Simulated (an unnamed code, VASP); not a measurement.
# BeSe in two plane-wave programs

Wanted: the spread between two codes on one cell, functional and k mesh.

Method: plane waves, with VASP 6.6.1 beside it; zone-centre phonons at LDA, in the unnamed code.

The database entry behind the starting cell differs from later determinations by our own check (about 1.3 % short), so it need not match the best structure at ambient conditions.

## 1. The structure

It takes space group F-43m (No. 216, cubic). The conventional cell has a = 5.036 Å, b = 5.036 Å, c = 5.036 Å, α = 90.00°, β = 90.00°, γ = 90.00°. Nearest to Se lie 4 Be at 2.18 Å. Be has 4 Se at 2.18 Å nearest. Farther neighbours and most contacts between anions are not listed.

## 2. The unnamed code: zone-centre phonons, LDA

The unnamed code runs on its default PAW (the set named soft_2) files.

Second derivatives magnify differences that forces hide, and they need a tight electronic threshold.

File input.yaml:

```yaml
crystal:
  lattice:
    - [0.0, 2.5181139219, 2.5181139219]
    - [2.5181139219, 0.0, 2.5181139219]
    - [2.5181139219, 2.5181139219, 0.0]
  atoms:
    - { symbol: Se, position: [0.75, 0.75, 0.75] }
    - { symbol: Be, position: [0.0, 0.0, 0.0] }
hamiltonian:
  xc: lda
  pseudopotentials: { kind: paw }
kpoints:
  mp_grid: { grid: [14, 14, 14] }
scf:
  occupations: { method: fixed }
phonons:
  method: dfpt
  qpoints: [[0, 0, 0]]
  dielectric: true
  rigid_motions: translations
```

The run is started by

```bash
$ dft run input.yaml --threads 4 --pin off --max-ram 9216MiB --backend cpu --events-out ev --progress --plain --runs-dir out
```

Numbers of over 12 decimals in the logs are rounded to 6 here.

What it wrote:

```text
Engine: dft, aarch64-unknown-linux-gnu
Pseudopotentials: kind: paw
Pseudopotential: Se, paw, valence charge 16, recommended cutoff 420 eV (normal), Se.paw
Pseudopotential: Be, paw, valence charge 2, recommended cutoff 420 eV (normal), Be.paw
Functional definition: SPW92
  exchange = slater_x
  correlation = pw_c
Crystal: 2 atoms, lattice volume = 31.934 Å³
Basis set: ecut = 420 eV, 609 PW (Γ), exchange–correlation on 48×48×48 points (8 copies of the dense FFT grid, shifted against one another)
Bands: 13, of which v1, the nominal top of the filled ones, is band 9 counted from 1 (8 counted from 0)
Symmetry: 24 space group operations
k-points: 428 of 2744 (irreducible under 4 space group operations, time reversal used)
Non-local potential: Se, projectors of the file, l = 0: 2, l = 1: 2, l = 2: 3, l = 3: 1
Non-local potential: Be, projectors of the file, l = 0: 2, l = 1: 2, l = 2: 1
PAW form: soft (Blöchl's): semilocal exchange-correlation on the pseudo side does not see the compensation charge
PAW frozen core: Se, regenerated for the run's functional, and the local potential with it (the file was generated under x = pbe(κ = 0.804, μ = 0.219515), c = pbe(β = 0.066725))
PAW frozen core: Be, regenerated for the run's functional, and the local potential with it (the file was generated under x = pbe(κ = 0.804, μ = 0.219515), c = pbe(β = 0.066725))
PAW one-centre angular grid: Se, 590 points (default); XC on 64 Gauss nodes
PAW one-centre angular grid: Be, 110 points (default); XC on 64 Gauss nodes
Initial density: superposition of atomic densities (neutral atoms: chi_scale 0, normalization atom), corrected by the library's trained network
Initial wavefunctions: pseudopotential atomic-orbital guess
Functional: x = slater, c = lda
SCF iter   1: F=—  HF=-5473.131355 eV  |F-HF|=—  |Δ(HF+E_count)|=         —  Δρ=4.69e-3  dr2=3.84e-3  ethr=1.77e-3  ⟨swp⟩=5.0  Hψ=29303  notcnv=0  defer=743
preconditioner: auto → none  [insulator: Δε(μ)=2.363 eV  Ē_g=12.477 eV  n_scr=8 (ndim 8)  ℏωp=18.6 eV  f_vac=0.008  ε∞_Penn≈3.2]
SCF iter   2: F=—  HF=-5473.130286 eV  |F-HF|=—  |Δ(HF+E_count)|=   1.07e-3  Δρ=1.80e-3  dr2=4.46e-4  ethr=2.13e-5  ⟨swp⟩=2.1  Hψ=10083  notcnv=0  defer=838
SCF iter   3: F=—  HF=-5473.130229 eV  |F-HF|=—  |Δ(HF+E_count)|=   5.70e-5  Δρ=6.93e-4  dr2=7.35e-5  ethr=2.48e-6  ⟨swp⟩=2.0  Hψ=10290  notcnv=0  defer=838
SCF iter   4: F=—  HF=-5473.130210 eV  |F-HF|=—  |Δ(HF+E_count)|=   1.94e-5  Δρ=1.36e-4  dr2=2.59e-6  ethr=4.08e-7  ⟨swp⟩=3.0  Hψ=9564  notcnv=0  defer=272
SCF iter   5: F=—  HF=-5473.130210 eV  |F-HF|=—  |Δ(HF+E_count)|=   1.20e-7  Δρ=7.24e-6  dr2=1.38e-8  ethr=1.44e-8  ⟨swp⟩=1.0  Hψ=5564  notcnv=0
SCF iter   6: F=—  HF=-5473.130210 eV  |F-HF|=—  |Δ(HF+E_count)|=   8.50e-8  Δρ=1.20e-6  dr2=4.01e-10  ethr=7.65e-11  ⟨swp⟩=2.1  Hψ=9337  notcnv=0
SCF iter   7: F=-5473.130210 eV  HF=-5473.130210 eV  |F-HF|=0.00e0  |Δ(HF+E_count)|=  2.07e-10  Δρ=6.31e-8  dr2=8.22e-13  ethr=1.00e-12  ⟨swp⟩=5.4  Hψ=22914  notcnv=0
SCF 1 converged in 7 iterations: F = -5473.130210 eV  dr2 = 8.22e-13
  greatest PAW one-centre occupation: 1.000 electrons in one spin orbital (limit 2), on the Se atom at site 0 (counted from 0), in its partial waves of l = 2
NSCF: frozen V_eff on 2 k-points
DFPT response loops at Γ: preconditioner auto → none (the input reference at scf.mixing.eps_inf says where Resta's filter doesn't serve); β = 0.50; Broyden in place of MSR1
SCF converged after 7 iterations
Free energy (F): -5473.130210 eV
Harris-Foulkes:  -5473.130210 eV  (|F-HF|=0.00e0)
Internal energy: -5473.130210 eV  (E = F + TS)
E sigma→0 (E₀):  -5473.130210 eV
Fermi energy:    7.584489 eV
--- Per-component energies (eV) ---
  E_band       = -377.204684
  E_kinetic    = 141.912173
  E_local      = -2471.188127  (includes V_loc(G=0)·N_el)
  E_nonlocal   = -585.186307
  E_hartree    = 1222.376479
  E_xc         = -124.294884
  E_vxc        = -120.778925  (∫ρ·V_xc dr)
  E_paw        = -1881.441279  (= ΣΔE_a)
  E_vpaw       = 213.284133  (= ΣTr[D̂ρ^β])
  E_aug_tail   = -0.000616  (compensation charges beyond the density's cutoff)
  E_ewald      = -1777.555300
  E_core_change = 2.247649  (= ΣΔE_core)
  E_smearing   = -0.000000  (= −TS)
  E_closure    = 0.000000  (closes the sum)
  Σ components = -5473.130210   (vs F -5473.130210, Δ=0.00e0)
--- Band table (eV; the first three rows and the last of 428) ---
  k-point 0: bands = [... 5 lower, -6.6792, 7.5845, 7.5845, 7.5845, 12.2236, 12.5294, 12.5294, 12.5294]
  k-point 1: bands = [... 5 lower, -6.6240, 7.0351, 7.5006, 7.5006, 12.2453, 12.6665, 12.6665, 13.0733]
  k-point 2: bands = [... 5 lower, -6.4622, 5.8595, 7.2880, 7.2880, 12.2261, 13.0029, 13.0029, 14.2986]
  k-point 427: bands = [... 5 lower, -4.6620, 2.8408, 3.3737, 4.2537, 13.5383, 14.3112, 15.5021, 16.1752]
--- Phonons (Γ-DFPT): 2 representative perturbations + reference, on 428 of 2744 k-points (Σ response iterations 6) ---
  k mesh reduced under 4 symmetry operations, with k and −k counted as one. Each operation leaves every solved perturbation unchanged. A smaller set is not considered because the run solves the response to a homogeneous field
  ASR residual: 8.780e-6 → 0.000e0 eV/Å²; symmetrization residual: 3.216e-7 eV/Å²
  ASR residual per site (eV/Å²): 8.78e-6 5.12e-6
  Γ frequencies (cm⁻¹): 0.00 0.00 0.00 541.46 541.46 541.46
  ε∞ (high-frequency dielectric tensor):
        6.151736     0.000000     0.000000
       -0.000000     6.151736     0.000000
        0.000000    -0.000000     6.151736
  ε⁰ (static dielectric tensor: ions relaxed, cell fixed):
        7.507456     0.000000     0.000000
       -0.000000     7.507456     0.000000
        0.000000    -0.000000     7.507456
  ε⁰ − ε∞ (ionic part):
        1.355720    -0.000000     0.000000
       -0.000000     1.355720     0.000000
        0.000000     0.000000     1.355720
  softest optical mode at Γ: 541.46 cm⁻¹; the repairs (sum rule, projections) moved no ω² at Γ by more than (0.46 cm⁻¹)²
  Born effective charges Z* (e; rows j = field, columns β = displacement):
    site 0:
        -1.44451    0.00000   -0.00000
        -0.00000   -1.44451    0.00000
         0.00000    0.00000   -1.44451
    site 1:
         1.44451   -0.00000    0.00000
         0.00000    1.44451   -0.00000
        -0.00000   -0.00000    1.44451
  Z* charge neutrality: 3.585e-6 e pre-enforcement
  k-mesh period / interband length: 49.9 Å / 2.31 Å = 21.59 at k = (0.0000, 0.0000, 0.0000), direct gap 4.639 eV — 14 or more, which is no proof of convergence
  optical modes at Γ without the LO–TO term, one row a degenerate level:
      ω (cm⁻¹)  modes    IR ((D/Å)²/amu)
        541.46      3            17.8537
  optical modes at Γ + LO–TO along q̂ = [1.0000, 0.0000, 0.0000]:
      ω (cm⁻¹)  modes    IR ((D/Å)²/amu)
        541.46      2            11.9024
        598.16      1             5.9512
  optical modes at Γ + LO–TO along q̂ = [0.0000, 1.0000, 0.0000]:
      ω (cm⁻¹)  modes    IR ((D/Å)²/amu)
        541.46      2            11.9024
        598.16      1             5.9512
  optical modes at Γ + LO–TO along q̂ = [0.0000, 0.0000, 1.0000]:
      ω (cm⁻¹)  modes    IR ((D/Å)²/amu)
        541.46      2            11.9024
        598.16      1             5.9512
--- Phonons (arbitrary-q DFPT): 1 explicit q-point ---
  q = [0, 0, 0] (of the zone-centre solve; hermiticity 7.38e-8, symmetrization 1.40e-13): -0.00 0.00 0.00 541.46 541.46 541.46
  sum rule: each row above includes the acoustic sum rule's correction from the zone centre's row sums; it moved no ω² by more than (0.39 cm⁻¹)²
```

Wall time 21 s (4 threads of Arm Neoverse V1, shared host); peak memory 0.87 GiB.

Reading the cycles: dr2 is the Hartree energy of the density residual (eV), the measure of convergence; HF is the Harris–Foulkes estimate of the energy, which meets the free energy F at convergence.

(Part 1 of 2 ends here.)

[Lines on the potential files, build, host, timing and source positions are cut from VASP's logs without a mark.]

[Logs are printed without paths, hosts, clocks, repeated set-up lines and the standing remarks that a program may print on its own settings, such as how far it seeks lower states.]

[Hosts, paths, dates, database ids (printed as entryN), source tags and the programs' standing remarks are cut or masked in the printed files.]
